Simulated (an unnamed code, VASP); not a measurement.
# Cross-check of Ti35GeO72 (Ge_Ti, layer 2) between VASP and the unnamed code

One calculation is typed for both programs; each brings its own data sets and cutoff. How far apart do they land? The structure shown is the end of the unnamed-code relaxation below.

Method: plane waves, with VASP 6.6.1 beside it; single point at PBEsol, in the unnamed code.

### Step 1. The starting structure

The cell holds 108 atoms: 35 Ti, 72 O and 1 Ge. Its edges and angles: a = 11.348 Å, b = 11.348 Å, c = 21.000 Å, α = 90.0°, β = 90.0°, γ = 90.0°. It derives from TiO2 (TiO2 (I4_1/amd)), repeated 3×3×1. Vacuum lies along c. Nearest the centre at fractional (0.499, 0.668, 0.557): Ge108 at 0.02 Å, O72 at 1.85 Å, O73 at 1.89 Å, O74 at 1.90 Å, O75 at 1.91 Å, O51 at 1.91 Å, O81 at 1.94 Å, Ti5 at 2.97 Å.

### Step 2. The unnamed code: relaxation, PBEsol

The unnamed code runs on its PAW soft_1 files.

This run makes the geometry at which the two programs are then compared.

input.yaml reads:

```yaml
crystal:
  lattice:
    - [11.34762, 0.0, 0.0]
    - [0.0, 11.34762, 0.0]
    - [0.0, 0.0, 21.0]
  atoms:
    - { symbol: Ti, position: [0.33273302, 0.34137733, 0.66619057] }
    - { symbol: Ti, position: [0.33260131, 0.17450745, 0.33307531] }
[... 2 atom lines left out ...]
    - { symbol: O, position: [0.33261327, 0.17955954, 0.42423631] }
[... 2 atom lines left out ...]
    - { symbol: O, position: [0.16594388, 0.15370083, 0.34970962] }
[... 2 atom lines left out ...]
    - { symbol: O, position: [0.16591557, 0.33766329, 0.4623823] }
[... 1 atom line left out ...]
    - { symbol: Ti, position: [0.33274855, 0.67466869, 0.66620455] }
[... 2 atom lines left out ...]
    - { symbol: Ti, position: [0.16606182, 0.66785129, 0.55672289] }
    - { symbol: O, position: [0.33259292, 0.51299377, 0.42415149] }
[... 1 atom line left out ...]
    - { symbol: O, position: [0.33277343, 0.48662886, 0.69254779] }
[... 2 atom lines left out ...]
    - { symbol: O, position: [0.16602254, 0.50433963, 0.53688195] }
    - { symbol: O, position: [0.16594549, 0.67099011, 0.46236715] }
[... 7 atom lines left out ...]
    - { symbol: O, position: [0.3327684, 0.8199389, 0.69253555] }
[... 2 atom lines left out ...]
    - { symbol: O, position: [0.16612902, 0.83763933, 0.53687145] }
[... 8 atom lines left out ...]
    - { symbol: O, position: [0.66607155, 0.15321082, 0.69255814] }
    - { symbol: O, position: [0.49927826, 0.15375681, 0.34969481] }
[... 1 atom line left out ...]
    - { symbol: O, position: [0.49941842, 0.17104233, 0.53690355] }
[... 1 atom line left out ...]
    - { symbol: O, position: [0.66608018, 0.34635648, 0.575069] }
    - { symbol: Ti, position: [0.66608176, 0.67466621, 0.66620265] }
    - { symbol: Ti, position: [0.6659004, 0.50794744, 0.33301357] }
    - { symbol: Ti, position: [0.49925472, 0.50124526, 0.44249263] }
    - { symbol: Ge, position: [0.49939468, 0.66787376, 0.55669702] }
[... 1 atom line left out ...]
    - { symbol: O, position: [0.66586936, 0.65320351, 0.30667313] }
[... 2 atom lines left out ...]
    - { symbol: O, position: [0.49940328, 0.65383226, 0.64956994] }
[... 1 atom line left out ...]
    - { symbol: O, position: [0.49918135, 0.67103476, 0.46232249] }
[... 4 atom lines left out ...]
    - { symbol: Ti, position: [0.49939342, 1.00124538, 0.55670353] }
[... 1 atom line left out ...]
    - { symbol: O, position: [0.66596342, 0.986546, 0.30667926] }
    - { symbol: O, position: [0.66606062, 0.81989069, 0.69257963] }
    - { symbol: O, position: [0.49925621, 0.82049105, 0.34961389] }
[... 1 atom line left out ...]
    - { symbol: O, position: [0.49934665, 0.83767028, 0.53686115] }
    - { symbol: O, position: [0.49929884, 1.00433381, 0.46239038] }
    - { symbol: O, position: [0.6660889, 1.01304074, 0.57506643] }
    - { symbol: Ti, position: [0.99939898, 0.34134321, 0.66621603] }
    - { symbol: Ti, position: [0.99928533, 0.1745077, 0.33306233] }
    - { symbol: Ti, position: [0.83258707, 0.16789585, 0.44253006] }
    - { symbol: Ti, position: [0.83275626, 0.33454755, 0.55669246] }
[... 1 atom line left out ...]
    - { symbol: O, position: [0.99924352, 0.31974682, 0.30668888] }
    - { symbol: O, position: [0.9994191, 0.15328692, 0.69257051] }
    - { symbol: O, position: [0.8326203, 0.15370757, 0.34969827] }
    - { symbol: O, position: [0.83273761, 0.32051179, 0.64960749] }
    - { symbol: O, position: [0.83278335, 0.17099108, 0.53688929] }
    - { symbol: O, position: [0.83255935, 0.3376784, 0.46238013] }
[... 12 atom lines left out ...]
    - { symbol: O, position: [0.99940542, 0.67969388, 0.57509355] }
    - { symbol: Ti, position: [0.99942, 1.00801375, 0.66623344] }
    - { symbol: Ti, position: [0.99925178, 0.8412556, 0.33301279] }
[... 6 atom lines left out ...]
    - { symbol: O, position: [0.83275544, 0.98715061, 0.64959974] }
[... 2 atom lines left out ...]
    - { symbol: O, position: [0.9994078, 1.01303451, 0.57510597] }
basis:
  ecutwfc: 420
  xc_grid: 2
hamiltonian:
  xc: pbesol
  pseudopotentials: { kind: paw, paw: { folder: soft_1 }, xc_functional: pbe }
kpoints:
  mp_grid: { grid: [2, 2, 1] }
scf:
  occupations: { method: fermi_dirac, width: 0.01 }
  max_iter: 100
output:
  forces: true
relax:
  f_tol: 0.03
  max_steps: 90
  random_displacement: { amplitude: 0.05, seed: 508 }
```

Command:

```sh
dft run input.yaml --threads 32 --pin off --max-ram 84787MiB --backend cuda --events-out ev --progress --plain --runs-dir out --max-vram 78GiB
```

Log:

```text
[...]
Engine: dft, aarch64-unknown-linux-gnu
[...]
Pseudopotential: Ti, paw, valence charge 12, recommended cutoff 420 eV (normal), soft_1/Ti.paw
Pseudopotential: O, paw, valence charge 6, recommended cutoff 420 eV (normal), soft_1/O.paw
Pseudopotential: Ge, paw, valence charge 14, recommended cutoff 420 eV (normal), soft_1/Ge.paw
Functional definition: PBEsol
[...]
Crystal: 108 atoms, lattice volume = 2704.138 Å³
Basis set: ecut = 420 eV, 52739 PW (Γ), exchange–correlation on 160×160×288 points (8 copies of the dense FFT grid, shifted against one another)
Bands: 541, of which v1, the nominal top of the filled ones, is band 433 counted from 1 (432 counted from 0)
[...]
k-points: 4
[...]
SCF iter   1: F=—  HF=-131352.609741 eV  |F-HF|=—  |Δ(HF+E_count)|=         —  Δρ=5.51e-3  dr2=1.55e0  ethr=1.76e-4  ⟨swp⟩=1.5  Hψ=6199  notcnv=0  defer=408
preconditioner: auto → Resta (q_TF=auto, 2.257 Å⁻¹)  ε∞=4.0  [insulator: Δε(μ)=2.102 eV  Ē_g=9.961 eV  σ=0.010 eV  W_gap=1.00  n_scr=518 (ndim 8)  ℏωp=17.3 eV  f_vac=0.515  D(μ)=0.00/eV (n_scr^D=0)  ε [...]
SCF iter   2: F=—  HF=-131352.274462 eV  |F-HF|=—  |Δ(HF+E_count)|=   3.35e-1  Δρ=3.20e-3  dr2=3.05e-1  ethr=1.76e-4  ⟨swp⟩=4.8  Hψ=4536  notcnv=0  defer=409
[...]
SCF 2 converged in 8 iterations: F = -131352.200939 eV  dr2 = 3.70e-5
[...]
SCF 4 converged in 14 iterations: F = -131352.732324 eV  dr2 = 3.20e-8
[...]
SCF 7 converged in 8 iterations: F = -131352.843975 eV  dr2 = 7.99e-8
relax step   7: F+E_penalty+E_count = -131352.84397547 eV  Δ(F+E_penalty+E_count) = -9.257e-4 eV  max|allowed force component| = 1.285e-2 eV/Å  Δτ_max = 0.0062 Å  (8 SCF iters, accepted)
[...]
SCF converged after 8 iterations
[...]
```

Wall time 12 s (1 × NVIDIA GB200 (shared by up to 2 runs) with 32 threads of Arm Neoverse V2, shared host); peak memory 2.2 GiB.

### Step 3. VASP: single point, PBEsol

The same cell, functional, mesh and smearing now go to VASP, with its own data sets and cutoff.

Lines of VASP's logs that name or quote its potential files are left out.

INCAR reads:

```
SYSTEM = Ti35GeO72
PREC = Accurate
ENCUT = 520
EDIFF = 1E-06
NELM = 120
ISMEAR = -1
SIGMA = 0.01
LREAL = Auto
ALGO = Normal
GGA = PS
NBANDS = 508
LASPH = .TRUE.
LORBIT = 11
LWAVE = .FALSE.
LCHARG = .FALSE.
ISIF = 2
GGA_COMPAT = .FALSE.
EFERMI = MIDGAP
```

POSCAR reads:

```
Ti35GeO72
1.0
   11.3476200000      0.0000000000      0.0000000000
    0.0000000000     11.3476200000      0.0000000000
    0.0000000000      0.0000000000     21.0000000000
Ti O Ge
35 72 1
Direct
    0.3324400000      0.3425500000      0.6666500000
    0.3338100000      0.1737800000      0.3337400000
[... 2 atom lines left out ...]
    0.3325700000      0.6738000000      0.6659200000
[... 2 atom lines left out ...]
    0.1681200000      0.6676100000      0.5552900000
[... 2 atom lines left out ...]
    0.1660700000      0.8347700000      0.4423700000
[... 1 atom line left out ...]
    0.6663900000      0.3425600000      0.6666400000
[... 2 atom lines left out ...]
    0.4994000000      0.3373600000      0.5574800000
    0.6661900000      0.6736800000      0.6659400000
[... 1 atom line left out ...]
    0.4994600000      0.5003400000      0.4425200000
[... 2 atom lines left out ...]
    0.4994100000      0.8355900000      0.4424400000
    0.4993900000      0.9990900000      0.5583600000
[... 7 atom lines left out ...]
    0.8306500000      0.6676200000      0.5552800000
[... 2 atom lines left out ...]
    0.8327700000      0.8348200000      0.4423900000
[... 8 atom lines left out ...]
    0.3323500000      0.3460700000      0.5757900000
    0.3327100000      0.5126200000      0.4238500000
[... 1 atom line left out ...]
    0.3334700000      0.4887000000      0.6927500000
[... 1 atom line left out ...]
    0.1676600000      0.6561300000      0.6477400000
    0.1650000000      0.5031900000      0.5360800000
    0.1663100000      0.6707600000      0.4612900000
    0.3338900000      0.6756200000      0.5728000000
    0.3324700000      0.8464700000      0.4241300000
[... 1 atom line left out ...]
    0.3325300000      0.8185200000      0.6933600000
[... 2 atom lines left out ...]
    0.1661500000      0.8377300000      0.5365000000
[... 1 atom line left out ...]
    0.3326500000      0.0127500000      0.5759100000
[... 4 atom lines left out ...]
    0.4994100000      0.3220400000      0.6503200000
[... 1 atom line left out ...]
    0.4994400000      0.3387200000      0.4632800000
    0.6664600000      0.3460500000      0.5757900000
    0.6661600000      0.5125300000      0.4238500000
[... 1 atom line left out ...]
    0.6653500000      0.4887000000      0.6928000000
    0.4994200000      0.4881900000      0.3496300000
    0.4993700000      0.6589000000      0.6445700000
    0.4994000000      0.5050800000      0.5375400000
    0.4994400000      0.6715600000      0.4660600000
    0.6649000000      0.6756000000      0.5727900000
    0.6663900000      0.8464800000      0.4241300000
[... 1 atom line left out ...]
    0.6662800000      0.8183400000      0.6934000000
    0.4994400000      0.8169300000      0.3508200000
    0.4993900000      0.9864400000      0.6507000000
    0.4993700000      0.8354500000      0.5387300000
    0.4994400000      0.0021100000      0.4640600000
    0.6661300000      0.0127000000      0.5759000000
[... 12 atom lines left out ...]
    0.8311400000      0.6560800000      0.6477200000
    0.8338200000      0.5031900000      0.5360900000
    0.8325600000      0.6707500000      0.4612800000
[... 6 atom lines left out ...]
    0.8325500000      0.8377300000      0.5364800000
[... 2 atom lines left out ...]
    0.4994000000      0.6687200000      0.5556700000
```

KPOINTS reads:

```
Automatic mesh
0
Gamma
2 2 1
0 0 0
```

Potentials, in the order of the species: Ti_sv, O and Ge_d (PBE family, release 64).

Command:

```sh
export OMP_NUM_THREADS=3
mpirun -np 1 vasp_std
```

Log:

```text
[banner, memory and clock lines left out]
running    1 mpi-ranks, on    1 nodes
[...]
Offloading initialized ...    1 GPUs detected
[...]
|                                                                             |
|               ----> ADVICE to this user running VASP <----                  |
|                                                                             |
|     You enforced a specific xc type in the INCAR file but a different       |
|     [... a line on the potential file left out ...]
|     I HOPE YOU KNOW WHAT YOU ARE DOING!                                     |
|                                                                             |

 LDA part: xc-table for (Slater+PW92), standard interpolation
 POSCAR, INCAR and KPOINTS ok, starting setup
[...]
entering main loop
       N       E                     dE             d eps       ncg     rms          rms(c)
DAV:   1     0.134964876590E+05    0.13496E+05   -0.41991E+05  4168   0.176E+03
DAV:   2     0.161439142572E+04   -0.11882E+05   -0.11464E+05  4576   0.540E+02
DAV:   3    -0.982122527826E+03   -0.25965E+04   -0.25580E+04  5008   0.248E+02
DAV:   4    -0.124719885108E+04   -0.26508E+03   -0.26456E+03  5856   0.819E+01
[...]
DAV:  29    -0.986345479311E+03   -0.10451E-04   -0.53321E-07  2600   0.106E-03    0.544E-04
DAV:  30    -0.986345483385E+03   -0.40745E-05   -0.29389E-07  2376   0.816E-04    0.340E-04
DAV:  31    -0.986345484232E+03   -0.84727E-06   -0.15685E-07  2344   0.656E-04
   1 F= -.98634548E+03 E0= -.98634548E+03  d E =0.000000E+00
```

OUTCAR, selected parts (step 3):

```text
  FREE ENERGIE OF THE ION-ELECTRON SYSTEM (eV)
  ---------------------------------------------------
  free  energy   TOTEN  =      -986.3454842324 eV

  energy  without entropy=     -986.3454842324  energy(sigma->0) =     -986.34548423
```

This run has no spin polarisation, although Ti can carry a moment. The gap is read on the k-mesh alone, so it is an upper bound where the band edges lie off the mesh. The PAW data sets were made with PBE, which is usual practice but a small mismatch for other functionals.

### Step 4. Comparison

Known differences besides the PAW data sets themselves: the cutoff is 420 eV in the unnamed code and 520 eV in VASP (PREC = Accurate, projectors in real space); the unnamed code makes its cores anew for this functional, VASP keeps those of its PBE data sets. Total energies have different zeros and are not compared.

Both answers:

| quantity | unnamed code | VASP | difference |
| --- | --- | --- | --- |
| gap on the k mesh (eV) | 2.046 | 2.020 | +0.026 |

Forces on 10 of the 108 atoms, picked by the larger force of the two programs (eV/Å; atoms numbered as in POSCAR):

```csv
atom,"unnamed code x, y, z","VASP x, y, z"
Ti1,"-0.004, -0.006, -0.001","-0.003, -0.147, 0.063"
Ti2,"-0.003, -0.003, 0.006","-0.003, -0.158, -0.029"
Ti5,"-0.005, 0.000, 0.004","-0.002, -0.150, 0.045"
Ti13,"0.002, -0.005, 0.001","0.002, -0.148, 0.064"
Ti14,"0.004, 0.000, 0.005","0.004, -0.157, -0.033"
Ti17,"0.007, -0.001, 0.003","-0.001, -0.154, 0.038"
Ti18,"0.002, 0.001, 0.007","0.001, -0.151, -0.039"
Ti20,"0.000, 0.004, 0.000","-0.003, -0.146, 0.050"
Ti25,"0.000, -0.005, 0.001","0.003, -0.152, -0.042"
O53,"0.000, 0.005, -0.001","0.001, 0.148, -0.046"
```

The forces differ by 52 meV/Å r.m.s., which is 99.7 % of the r.m.s. force of 0.05 eV/Å (both taken over all components).

### Step 5. Summary of results

```json
{
 "r.m.s. force difference (single point, PBEsol)": "52 meV/Å"
}
```

In words: The r.m.s. force difference is 52 meV/Å (single point, PBEsol), beyond the 12 meV/Å picked in this series as the mark of a large difference. No further run was made for the single point, PBEsol pair, so its cause stays open. Differences of this kind measure data sets and numerical settings, not the functional's error against experiment.

[Lines on the potential files, build, host, timing and source positions are cut from VASP's logs without a mark.]

[Logs are printed without paths, hosts, clocks, repeated set-up lines and the standing remarks that a program may print on its own settings, such as how far it seeks lower states.]

[Hosts, paths, dates, database ids (printed as entryN), source tags and the programs' standing remarks are cut or masked in the printed files.]
